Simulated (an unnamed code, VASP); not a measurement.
# AlP: VASP beside the unnamed code, part 2 of 2

Wanted: the spread between two codes on one cell, functional and k mesh. Of the first pair: The cell is taken from a series of runs on this material, whose earlier steps may have relaxed, scaled, displaced or heated it; both programs get it as it stands.

VASP 6.6.1 and the unnamed code.

So far: The structure; the unnamed code: relaxation of cell and atoms, PBE, pair 1; VASP: relaxation of cell and atoms, PBE, pair 1; Differences; VASP: relaxation of cell and atoms, PBE, pair 2.

### 6. The unnamed code: relaxation of cell and atoms, PBE, pair 2

Level of this step: the unnamed code beside VASP: Kohn-Sham DFT, plane waves, PBE (unnamed code).

The same cell, functional and mesh now go to the unnamed code, which takes its cutoff from its data sets.

The cell is taken from a series of runs on this material, whose earlier steps may have relaxed, scaled, displaced or heated it; both programs get it as it stands.

The input, input.yaml:

```yaml
crystal:
  lattice:
    - [0.0, 2.7535785374, 2.7535785374]
    - [2.7535785374, 0.0, 2.7535785374]
    - [2.7535785374, 2.7535785374, 0.0]
  atoms:
    - { symbol: Al, position: [0.0, 0.0, 0.0] }
    - { symbol: P, position: [0.75, 0.75, 0.75] }
kpoints:
  mp_grid: { grid: [12, 12, 12] }
hamiltonian:
  xc: pbe
  pseudopotentials: { kind: paw, paw: { folder: soft_1 } }
scf:
  occupations: { method: fixed }
output:
  forces: true
  stress: true
  eigenvalues: true
relax:
  adjacent_minimum: "off"
  f_tol: 0.001
  max_steps: 60
  cell: { stress_tol: 0.01 }
```

On the command line:

```sh
$ dft run input.yaml --threads 4 --pin off --max-ram 10240MiB --backend cpu --events-out ev --progress --plain --runs-dir out
```

Numbers of over 12 decimals in the logs are rounded to 6 here.

What it wrote:

```text
[...]
Crystal: 2 atoms, lattice volume = 41.756 Å³
Basis set: ecut = 420 eV, 869 PW (Γ), exchange–correlation on 54×54×54 points (8 copies of the dense FFT grid, shifted against one another)
Bands: 8, of which v1, the nominal top of the filled ones, is band 4 counted from 1 (3 counted from 0)
Symmetry: 24 space group operations
[...]
k-points: 72 of 1728 (time reversal used)
[...]
P = ⅓ Tr σ = 0.0055 GPa (0.055 kbar)
--- Band table (eV; the first three rows and the last of 72) ---
[...]
--- Relaxed structure (1 steps of the walk, 1 accepted, 1 SCFs on fresh bases) ---
[...]
cell:  # Å, volume = 41.7563 Å³
    - [0.0, 2.7535785374, 2.7535785374]
    - [2.7535785374, 0.0, 2.7535785374]
    - [2.7535785374, 2.7535785374, 0.0]
  atoms:
    - { symbol: Al, position: [0.0, 0.0, 0.0] }
    - { symbol: P, position: [0.750000, 0.750000, 0.750000] }
[key lines of the parts left out:]
SCF converged after 5 iterations
Free energy (F): -1294.445861 eV
Fermi energy:    4.786908 eV
```

Run time: 1.9 s. Hardware: 4 threads of Arm Neoverse V1, shared host; peak memory 0.33 GiB.

### 7. Differences

Compared:

```csv
quantity,unnamed code,VASP,difference
volume (Å³),41.76,41.72,+0.09 %
"edge a after relaxation, in the typed setting (Å)",3.894,3.893,+0.03 %
```

### 8. The unnamed code: relaxation, PBE

This run makes the geometry at which the two programs are then compared.

The structure compared here is the end of the unnamed-code relaxation.

input.yaml, the sections that differ from step 6:

```yaml
crystal:
  lattice:
    - [0.0, 2.6709711812, 2.8062342844]
    - [2.6709711812, 0.0, 2.8062342844]
    - [2.6709711812, 2.6709711812, 0.0]
  atoms:
    - { symbol: Al, position: [0.0, 0.0, 0.0] }
    - { symbol: P, position: [0.75, 0.75, 0.75] }
  conventional_axes: [[-1, 1, 1], [1, -1, 1], [1, 1, -1]]
relax:
  adjacent_minimum: "off"
  f_tol: 0.001
  max_steps: 60
  cell: { stress_tol: 0.01, fix: [a, b, gamma] }
# kpoints, hamiltonian, scf, output: as in step 6
```

What it wrote:

```text
[...]
Crystal: 2 atoms, lattice volume = 40.040 Å³
Basis set: ecut = 420 eV, 781 PW (Γ), exchange–correlation on 54×54×54 points (8 copies of the dense FFT grid, shifted against one another)
Bands: 8, of which v1, the nominal top of the filled ones, is band 4 counted from 1 (3 counted from 0)
Symmetry: 8 space group operations
[...]
k-points: 163 of 1728 (time reversal used)
[...]
P = ⅓ Tr σ = 2.7886 GPa (27.886 kbar)
--- Band table (eV; the first three rows and the last of 163) ---
[...]
--- Relaxed structure (3 steps of the walk, 3 accepted, 1 SCFs on fresh bases) ---
[...]
cell:  # Å, volume = 40.4051 Å³
    - [0, 2.6709711812, 2.831832]
    - [2.6709711812, 0, 2.831832]
    - [2.6709711812, 2.6709711812, 0]
  atoms:
    - { symbol: Al, position: [0, 0, 0] }
    - { symbol: P, position: [0.75, 0.75, 0.75] }
[key lines of the parts left out:]
SCF converged after 5 iterations
Free energy (F): -1294.414202 eV
Fermi energy:    5.211138 eV
```

Wall time 7 s (4 threads of Arm Neoverse V1, shared host); peak memory 0.39 GiB.

### 9. VASP: single point, PBE

The same cell, functional and mesh now go to VASP, with its own data sets.

The input, INCAR:

```
SYSTEM = AlP
PREC = Accurate
ENCUT = 500
EDIFF = 1E-06
NELM = 120
ISMEAR = 0
SIGMA = 0.01
LREAL = .FALSE.
ALGO = Normal
GGA = PE
NBANDS = 10
LORBIT = 11
LWAVE = .FALSE.
LCHARG = .FALSE.
ISIF = 2
LASPH = .TRUE.
GGA_COMPAT = .FALSE.
EFERMI = MIDGAP
```

The input, POSCAR:

```
AlP
1.0
    0.0000000000      2.6709711812      2.8318322834
    2.6709711812      0.0000000000      2.8318322834
    2.6709711812      2.6709711812      0.0000000000
Al P
1 1
Direct
    0.0000000000      0.0000000000      0.0000000000
    0.7500000000      0.7500000000      0.7500000000
```

The input, KPOINTS:

```
Automatic mesh
0
Gamma
12 12 12
0 0 0
```

PAW data sets: Al and P (PBE family, release 64).

On the command line:

```sh
$ mpirun -np 1 vasp_std
```

What it wrote:

```text
[... set-up lines as in an earlier step ...]
 entering main loop
       N       E                     dE             d eps       ncg     rms          rms(c)
DAV:   1     0.119684953685E+02    0.11968E+02   -0.30913E+03  3276   0.593E+02
DAV:   2    -0.984770317563E+01   -0.21816E+02   -0.20911E+02  4354   0.917E+01
DAV:   3    -0.106935254806E+02   -0.84582E+00   -0.84434E+00  4096   0.182E+01
DAV:   4    -0.107003894947E+02   -0.68640E-02   -0.68634E-02  3996   0.195E+00
[...]
DAV:  10    -0.103464932027E+02   -0.15351E-03   -0.23789E-04  3610   0.891E-02    0.120E-02
DAV:  11    -0.103464955660E+02   -0.23633E-05   -0.27712E-05  4288   0.246E-02    0.107E-02
DAV:  12    -0.103464960992E+02   -0.53322E-06   -0.13751E-06  3484   0.747E-03
   1 F= -.10346496E+02 E0= -.10346496E+02  d E =0.000000E+00
```

OUTCAR, selected parts (step 9):

```text
  Total        1.0363443      1.0363443     -0.0191758      0.0000000      0.0000000      0.0000000
  in kB       41.0940270     41.0940270     -0.7603756      0.0000000      0.0000000      0.0000000
  external PRESSURE =      27.1425595 kB  Pullay stress =       0.0000000 kB

 POSITION                                       TOTAL-FORCE (eV/Angst)
 -----------------------------------------------------------------------------------
      0.00000      0.00000      0.00000        -0.000000     -0.000000     -0.000000
      4.00646      4.00646      4.24775         0.000000      0.000000      0.000000
 -----------------------------------------------------------------------------------
    total drift:                                0.000000      0.000000     -0.000000

  FREE ENERGIE OF THE ION-ELECTRON SYSTEM (eV)
  ---------------------------------------------------
  free  energy   TOTEN  =       -10.3464960992 eV

  energy  without entropy=      -10.3464960992  energy(sigma->0) =      -10.34649610

[... 3 further parts left out ...]
[key lines of the parts left out:]
E-fermi :   5.4376
```

The run ends at a pressure of 2.71 GPa.

### 10. Comparison

What differs besides the data sets and the points named for the pairs above, as far as they apply: the unnamed code's pressure holds a Pulay correction, VASP's none. Total energies have different zeros and are not compared.

Both answers:

```csv
quantity,unnamed code,VASP,difference
pressure (GPa),2.79,2.71,+0.07
gap on the k mesh (eV),1.367,1.365,+0.002
```

A gap on the mesh is an upper bound, since the band edges may lie between its points.

### 11. Outcome

```
difference in volume (relaxation of cell and atoms, PBE, pair 1) : 0.11 %
difference in volume (relaxation of cell and atoms, PBE, pair 2) : 0.091 %
difference in gap on the k mesh (single point, PBE)              : 0.0018 eV
```

What this shows: The difference in volume is 0.11 % (relaxation of cell and atoms, PBE, pair 1), within the 1.2 % picked in this series as the mark of a large difference, as far as the stopping tolerances let one tell. 5 further pairs of this series are not shown here. How closely two codes agree says nothing of how well the functional describes the real material.

[Lines on the potential files, build, host, timing and source positions are cut from VASP's logs without a mark.]

[Logs are printed without paths, hosts, clocks, repeated set-up lines and the standing remarks that a program may print on its own settings, such as how far it seeks lower states.]

[Hosts, paths, dates, database ids (printed as entryN), source tags and the programs' standing remarks are cut or masked in the printed files.]

[VASP runs that did not converge can be left out without a line of their own.]
